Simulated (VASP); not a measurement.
# NiS2 (Vaesite): what each functional gives for the gap, part 2 of 3

How does the band gap of NiS2 (Vaesite) depend on the functional? The starting structure is a measured crystal structure from the Crystallography Open Database. The atoms were first relaxed with LDA+U (Ni d 6.2 eV) in that cell, in a run that isn't shown, and the relaxed structure is the one below. Meshes and data sets differ where the inputs say so.

VASP 6.6.1.

Results so far: LDA no gap.

### Step 3. Bands with PBE

Level of this step: PBE, spin-polarised from an antiferromagnetic start; plane waves and PAW (Ni, S) (VASP).

PBE, the usual starting point, adds the gradient of the density.

INCAR reads:

```
SYSTEM = NiS2
PREC = Accurate
ENCUT = 350
EDIFF = 1E-06
NELM = 100
ISMEAR = 0
SIGMA = 0.03
LREAL = .FALSE.
ALGO = Normal
GGA = PE
NBANDS = 78
ISPIN = 2
MAGMOM = 1 -1 1 -1 0 0 0 0 0 0 0 0
LASPH = .TRUE.
LMAXMIX = 4
LORBIT = 11
LWAVE = .FALSE.
LCHARG = .FALSE.
KPAR = 8
NCORE = 2
```

POSCAR reads:

```
NiS2
1.0
    5.6873000000      0.0000000000      0.0000000000
    0.0000000000      5.6873000000      0.0000000000
    0.0000000000      0.0000000000      5.6873000000
Ni S
4 8
Direct
    0.0000000000      0.5000000000      0.5000000000
    0.5000000000      0.5000000000      0.0000000000
    0.5000000000      0.0000000000      0.5000000000
    0.0000000000      0.0000000000      0.0000000000
    0.3955277579      0.1053051129      0.8933268784
    0.1044722421      0.8946948871      0.3933268784
    0.8955277579      0.3946948871      0.1066731216
    0.6044722421      0.6053051129      0.6066731216
    0.6044722421      0.8946948871      0.1066731216
    0.8955277579      0.1053051129      0.6066731216
    0.1044722421      0.6053051129      0.8933268784
    0.3955277579      0.3946948871      0.3933268784
```

KPOINTS reads:

```
Automatic mesh
0
Gamma
4 4 4
0 0 0
```

KPOINTS_OPT reads:

```
Line mode
8
Line-mode
Reciprocal
  0.00000000   0.00000000   0.00000000 GAMMA
  0.00000000   0.50000000   0.00000000 X

  0.00000000   0.50000000   0.00000000 X
  0.50000000   0.50000000   0.00000000 M

  0.50000000   0.50000000   0.00000000 M
  0.00000000   0.00000000   0.00000000 GAMMA

  0.00000000   0.00000000   0.00000000 GAMMA
  0.50000000   0.50000000   0.50000000 R

  0.50000000   0.50000000   0.50000000 R
  0.00000000   0.50000000   0.00000000 X

  0.50000000   0.50000000   0.00000000 M
  0.50000000   0.50000000   0.50000000 R
```

The projector-augmented-wave data sets are Ni and S (PBE family, release 64).

Started as:

```sh
$ mpirun -np 16 vasp_std
```

Output:

```text
[banner, memory and clock lines left out]
running   16 mpi-ranks, on    1 nodes
[...]
LDA part: xc-table for (Slater+PW92), standard interpolation
 POSCAR, INCAR and KPOINTS ok, starting setup
[...]
entering main loop
       N       E                     dE             d eps       ncg     rms          rms(c)
DAV:   1     0.630755126769E+03    0.63076E+03   -0.26784E+04  8424   0.877E+02
DAV:   2     0.222098152929E+02   -0.60855E+03   -0.55681E+03  8764   0.254E+02
DAV:   3    -0.586090078784E+02   -0.80819E+02   -0.75894E+02  9656   0.984E+01
DAV:   4    -0.623358220444E+02   -0.37268E+01   -0.36749E+01 10168   0.224E+01
[...]
DAV:  14    -0.578439808792E+02    0.82901E-05   -0.79267E-05 11434   0.648E-02    0.400E-02
DAV:  15    -0.578439810885E+02   -0.20928E-06   -0.18981E-05 12396   0.229E-02    0.199E-02
DAV:  16    -0.578439815452E+02   -0.45672E-06   -0.46267E-06  8914   0.196E-02
   1 F= -.57843982E+02 E0= -.57843038E+02  d E =-.188719E-02  mag=    -0.0000
 Start KPOINTS_OPT (optional k-point list driver)
k-point batch [1-27\48]
       N       E                     dE             ncg
DAV:   1     0.238306843594E+05   -0.12286E+04     8424
DAV:   2     0.769752248856E+04   -0.16133E+05     8664
DAV:   3     0.554419720043E+04   -0.21533E+04     9828
DAV:   4     0.545029888207E+04   -0.93898E+02    10080
[...]
DAV:   8     0.544780304015E+04   -0.49513E-04     9478
DAV:   9     0.544780303726E+04   -0.28928E-05     7226
DAV:  10     0.544780303708E+04   -0.17022E-06     6272
k-point batch [28-48\48]
       N       E                     dE             ncg
DAV:   1     0.206495296321E+05   -0.17126E+05     6552
DAV:   2     0.813584396021E+04   -0.12514E+05     6846
DAV:   3     0.642227674527E+04   -0.17136E+04     7410
DAV:   4     0.634435178824E+04   -0.77925E+02     7896
[...]
DAV:   8     0.634230106138E+04   -0.26744E-04     7384
DAV:   9     0.634230105991E+04   -0.14603E-05     5264
DAV:  10     0.634230105980E+04   -0.11469E-06     4712
```

Elapsed: 99 s, on 16 MPI ranks of AMD EPYC 7R43, shared host; peak memory 6.6 GiB; 24 min of CPU time.

OUTCAR, selected parts (step 3):

```text
  Total       -3.1523803     -3.3540457     -1.8540452      0.0000000      0.0000000      0.0000000
  in kB      -27.4555897    -29.2119902    -16.1477671      0.0000000      0.0000000      0.0000000
  external PRESSURE =     -24.2717823 kB  Pullay stress =       0.0000000 kB

 POSITION                                       TOTAL-FORCE (eV/Angst)
 -----------------------------------------------------------------------------------
      0.00000      2.84365      2.84365         0.000000      0.000000      0.000000
      2.84365      2.84365      0.00000         0.000000      0.000000      0.000000
      2.84365      0.00000      2.84365         0.000000      0.000000      0.000000
      0.00000      0.00000      0.00000         0.000000      0.000000      0.000000
      2.24949      0.59890      5.08062        -0.063119      0.048319      0.051230
      0.59416      5.08840      2.23697         0.063119     -0.048319      0.051230
      5.09314      2.24475      0.60668        -0.063119     -0.048319     -0.051230
      3.43781      3.44255      3.45033         0.063119      0.048319     -0.051230
      3.43781      5.08840      0.60668         0.063119     -0.048319     -0.051230
      5.09314      0.59890      3.45033        -0.063119      0.048319     -0.051230
      0.59416      3.44255      5.08062         0.063119      0.048319      0.051230
      2.24949      2.24475      2.23697        -0.063119     -0.048319      0.051230
 -----------------------------------------------------------------------------------
    total drift:                                0.000000      0.000000      0.000000

  FREE ENERGIE OF THE ION-ELECTRON SYSTEM (eV)
  ---------------------------------------------------
  free  energy   TOTEN  =       -57.8439815452 eV

  energy  without entropy=      -57.8420943546  energy(sigma->0) =      -57.84303795

 magnetization (x)
# of ion       s       p       d       tot
------------------------------------------
    1        0.002  -0.003   0.664   0.663
    2       -0.002   0.003  -0.664  -0.663
    3        0.002  -0.003   0.664   0.663
    4       -0.002   0.003  -0.664  -0.663
    5       -0.003  -0.025   0.000  -0.028
    6        0.003   0.025   0.000   0.028
    7       -0.003  -0.025   0.000  -0.028
    8        0.003   0.025   0.000   0.028
    9       -0.003  -0.025   0.000  -0.028
   10        0.003   0.025   0.000   0.028
   11       -0.003  -0.025   0.000  -0.028
   12        0.003   0.025   0.000   0.028
--------------------------------------------------
tot          0.000   0.000  -0.000  -0.000

[... 2 parts as in an earlier step ...]

[... 1 further part left out ...]
[key lines of the parts left out:]
E-fermi :   7.6400
```

PBE gives no gap.

### Step 4. Bands with r2SCAN

r2SCAN adds the kinetic-energy density, costs more than a GGA and is run with LASPH.

INCAR, as its differences from that of step 3:

```diff
@@ -9,3 +9,4 @@
 ALGO = Normal
-GGA = PE
+METAGGA = R2SCAN
+LASPH = .TRUE.
 NBANDS = 78
@@ -13,3 +14,2 @@
 MAGMOM = 1 -1 1 -1 0 0 0 0 0 0 0 0
-LASPH = .TRUE.
 LMAXMIX = 4
```

POSCAR is that of step 3.

KPOINTS is that of step 3.

KPOINTS_OPT is that of step 3.

Started as:

```sh
$ mpirun -np 16 vasp_std
```

Output:

```text
[banner, memory and clock lines left out]
running   16 mpi-ranks, on    1 nodes
[...]
|                                                                             |
|               ----> ADVICE to this user running VASP <----                  |
|                                                                             |
|     You enforced a specific xc type in the INCAR file but a different       |
|     [... a line on the potential file left out ...]
|     I HOPE YOU KNOW WHAT YOU ARE DOING!                                     |
|                                                                             |

 LDA part: xc-table for (None), standard interpolation
 POSCAR, INCAR and KPOINTS ok, starting setup
[...]
entering main loop
       N       E                     dE             d eps       ncg     rms          rms(c)
DAV:   1     0.572891547102E+03    0.57289E+03   -0.27469E+04  8424   0.900E+02
DAV:   2    -0.498719874515E+02   -0.62276E+03   -0.56992E+03  8722   0.260E+02
[...]
DAV:  21    -0.116973282456E+03   -0.15144E-06   -0.39764E-07  4968   0.504E-03
   1 F= -.11697328E+03 E0= -.11697266E+03  d E =-.125260E-02  mag=     0.0000
 Start KPOINTS_OPT (optional k-point list driver)
k-point batch [1-27\48]
       N       E                     dE             ncg
DAV:   1     0.231226933150E+05   -0.19366E+04     8424
DAV:   2     0.646653309061E+04   -0.16656E+05     8664
DAV:   3     0.418876997504E+04   -0.22778E+04     9722
DAV:   4     0.409321744921E+04   -0.95553E+02    10032
[...]
DAV:   8     0.409082469569E+04   -0.26687E-04     9744
DAV:   9     0.409082469467E+04   -0.10214E-05     7152
DAV:  10     0.409082469454E+04   -0.13513E-06     6238
k-point batch [28-48\48]
       N       E                     dE             ncg
DAV:   1     0.201244808028E+05   -0.17651E+05     6552
DAV:   2     0.716649653958E+04   -0.12958E+05     6808
DAV:   3     0.535061954478E+04   -0.18159E+04     7368
DAV:   4     0.527196655586E+04   -0.78653E+02     7872
DAV:   5     0.527006297822E+04   -0.19036E+01     9002
DAV:   6     0.527002326905E+04   -0.39709E-01     8420
DAV:   7     0.527002074834E+04   -0.25207E-02     9624
DAV:   8     0.527002073369E+04   -0.14648E-04     7590
DAV:   9     0.527002073340E+04   -0.29157E-06     5208
```

Run time: 4.5 min. Hardware: 16 MPI ranks; peak memory 6.9 GiB.

OUTCAR, selected parts (step 4):

```text
  Total       -0.7522940     -0.5414439     -0.1813668      0.0000000      0.0000000      0.0000000
  in kB       -6.5520886     -4.7156942     -1.5796101      0.0000000      0.0000000      0.0000000
  external PRESSURE =      -4.2824643 kB  Pullay stress =       0.0000000 kB

 POSITION                                       TOTAL-FORCE (eV/Angst)
 -----------------------------------------------------------------------------------
      0.00000      2.84365      2.84365        -0.000000      0.000000     -0.000000
      2.84365      2.84365      0.00000        -0.000000      0.000000     -0.000000
      2.84365      0.00000      2.84365        -0.000000      0.000000     -0.000000
      0.00000      0.00000      0.00000        -0.000000      0.000000     -0.000000
      2.24949      0.59890      5.08062         0.065216     -0.063142      0.061131
      0.59416      5.08840      2.23697        -0.065216      0.063142      0.061131
      5.09314      2.24475      0.60668         0.065216      0.063142     -0.061131
      3.43781      3.44255      3.45033        -0.065216     -0.063142     -0.061131
      3.43781      5.08840      0.60668        -0.065216      0.063142     -0.061131
      5.09314      0.59890      3.45033         0.065216     -0.063142     -0.061131
      0.59416      3.44255      5.08062        -0.065216     -0.063142      0.061131
      2.24949      2.24475      2.23697         0.065216      0.063142      0.061131
 -----------------------------------------------------------------------------------
    total drift:                                0.000000      0.000000      0.000000

  FREE ENERGIE OF THE ION-ELECTRON SYSTEM (eV)
  ---------------------------------------------------
  free  energy   TOTEN  =      -116.9732824555 eV

  energy  without entropy=     -116.9720298589  energy(sigma->0) =     -116.97265616

 magnetization (x)
# of ion       s       p       d       tot
------------------------------------------
    1        0.002  -0.004   1.266   1.265
    2       -0.002   0.004  -1.266  -1.265
    3        0.002  -0.004   1.266   1.265
    4       -0.002   0.004  -1.266  -1.265
    5       -0.008  -0.059   0.000  -0.067
    6        0.008   0.059   0.000   0.067
    7       -0.008  -0.059   0.000  -0.067
    8        0.008   0.059   0.000   0.067
    9       -0.008  -0.059   0.000  -0.067
   10        0.008   0.059   0.000   0.067
   11       -0.008  -0.059   0.000  -0.067
   12        0.008   0.059   0.000   0.067
--------------------------------------------------
tot          0.000   0.000   0.000   0.000

[... 2 parts as in an earlier step ...]

[... 1 further part left out ...]
[key lines of the parts left out:]
E-fermi :   8.0018
```

r2SCAN gives no gap.

### Step 5. Bands with TB-mBJ

TB-mBJ is a local potential fitted to gaps: it costs far less than a hybrid but gives no energy. Its energies, forces and stress mean nothing.

INCAR, as its differences from that of step 4:

```diff
@@ -4,3 +4,3 @@
 EDIFF = 1E-06
-NELM = 100
+NELM = 150
 ISMEAR = 0
@@ -9,3 +9,3 @@
 ALGO = Normal
-METAGGA = R2SCAN
+METAGGA = MBJ
 LASPH = .TRUE.
```

POSCAR is that of step 4.

KPOINTS is that of step 4.

KPOINTS_OPT is that of step 4.

Started as:

```sh
$ mpirun -np 16 vasp_std
```

Output:

```text
[banner, memory and clock lines left out]
running   16 mpi-ranks, on    1 nodes
[...]
[... a notice as in an earlier step ...]

 LDA part: xc-table for (None), standard interpolation
 POSCAR, INCAR and KPOINTS ok, starting setup
[...]
entering main loop
       N       E                     dE             d eps       ncg     rms          rms(c)
DAV:   1     0.125311166363E+04    0.12531E+04   -0.26117E+04  8424   0.859E+02
DAV:   2     0.643743856384E+03   -0.60937E+03   -0.55616E+03  8806   0.250E+02
DAV:   3     0.565316743507E+03   -0.78427E+02   -0.72806E+02  9650   0.966E+01
DAV:   4     0.561593818928E+03   -0.37229E+01   -0.36427E+01 10176   0.222E+01
[...]
DAV:  44     0.601353481973E+03   -0.48566E-05   -0.14224E-10  4608   0.660E-05    0.766E-05
DAV:  45     0.601353471060E+03   -0.10913E-04   -0.57951E-11  4608   0.296E-05    0.920E-05
DAV:  46     0.601353470771E+03   -0.28898E-06   -0.36189E-11  4608   0.257E-05
   1 F= 0.60135347E+03 E0= 0.60135347E+03  d E =-.482954E-23  mag=     0.0000
 Start KPOINTS_OPT (optional k-point list driver)
k-point batch [1-27\48]
       N       E                     dE             ncg
DAV:   1     0.235935722460E+05   -0.14657E+04     8424
DAV:   2     0.736949518992E+04   -0.16224E+05     8720
DAV:   3     0.520951435126E+04   -0.21600E+04     9770
DAV:   4     0.512844819219E+04   -0.81066E+02    10048
[...]
DAV:   8     0.512570732864E+04   -0.47734E-04    10882
DAV:   9     0.512570732550E+04   -0.31423E-05     8560
DAV:  10     0.512570732517E+04   -0.32758E-06     6482
k-point batch [28-48\48]
       N       E                     dE             ncg
DAV:   1     0.204842037600E+05   -0.17291E+05     6552
DAV:   2     0.783678783681E+04   -0.12647E+05     6856
DAV:   3     0.612111362648E+04   -0.17157E+04     7302
DAV:   4     0.605543885382E+04   -0.65675E+02     7872
[...]
DAV:   8     0.605319982866E+04   -0.51240E-04     8638
DAV:   9     0.605319982506E+04   -0.35972E-05     6960
DAV:  10     0.605319982477E+04   -0.28717E-06     4848
```

Wall time 3.1 min (16 MPI ranks); peak memory 7.4 GiB.

Parts of OUTCAR (step 5):

```text
  Total     -260.7870139   -260.7906443   -260.2717996      0.0000000      0.0000000      0.0000000
  in kB    -2271.3189873  -2271.3506065  -2266.8317388      0.0000000      0.0000000      0.0000000
  external PRESSURE =   -2269.8337775 kB  Pullay stress =       0.0000000 kB

 POSITION                                       TOTAL-FORCE (eV/Angst)
 -----------------------------------------------------------------------------------
      0.00000      2.84365      2.84365         0.000000     -0.000000      0.000000
      2.84365      2.84365      0.00000         0.000000     -0.000000      0.000000
      2.84365      0.00000      2.84365         0.000000     -0.000000      0.000000
      0.00000      0.00000      0.00000         0.000000     -0.000000      0.000000
      2.24949      0.59890      5.08062        -0.150030      0.128838     -0.195876
      0.59416      5.08840      2.23697         0.150030     -0.128838     -0.195876
      5.09314      2.24475      0.60668        -0.150030     -0.128838      0.195876
      3.43781      3.44255      3.45033         0.150030      0.128838      0.195876
      3.43781      5.08840      0.60668         0.150030     -0.128838      0.195876
      5.09314      0.59890      3.45033        -0.150030      0.128838      0.195876
      0.59416      3.44255      5.08062         0.150030      0.128838     -0.195876
      2.24949      2.24475      2.23697        -0.150030     -0.128838     -0.195876
 -----------------------------------------------------------------------------------
    total drift:                                0.000000      0.000000      0.000000

  FREE ENERGIE OF THE ION-ELECTRON SYSTEM (eV)
  ---------------------------------------------------
  free  energy   TOTEN  =       601.3534707706 eV

  energy  without entropy=      601.3534707706  energy(sigma->0) =      601.35347077

 magnetization (x)
# of ion       s       p       d       tot
------------------------------------------
    1       -0.001  -0.008   1.477   1.467
    2        0.001   0.008  -1.477  -1.467
    3       -0.001  -0.008   1.477   1.467
    4        0.001   0.008  -1.477  -1.467
    5       -0.010  -0.051   0.000  -0.062
    6        0.010   0.051   0.000   0.062
    7       -0.010  -0.051   0.000  -0.062
    8        0.010   0.051   0.000   0.062
    9       -0.010  -0.051   0.000  -0.062
   10        0.010   0.051   0.000   0.062
   11       -0.010  -0.051   0.000  -0.062
   12        0.010   0.051   0.000   0.062
--------------------------------------------------
tot          0.000   0.000   0.000   0.000

[... 2 parts as in an earlier step ...]

[... 1 further part left out ...]
[key lines of the parts left out:]
E-fermi :   8.2266
```

TB-mBJ gives a least gap of 1.076 eV, and a least direct gap of 1.135 eV.

(Continued in part 3 of 3.)

[Lines on the potential files, build, host, timing and source positions are cut from VASP's logs without a mark.]

[Logs are printed without paths, hosts, clocks, repeated set-up lines and the standing remarks that a program may print on its own settings, such as how far it seeks lower states.]

[Hosts, paths, dates, database ids (printed as entryN), source tags and the programs' standing remarks are cut or masked in the printed files.]
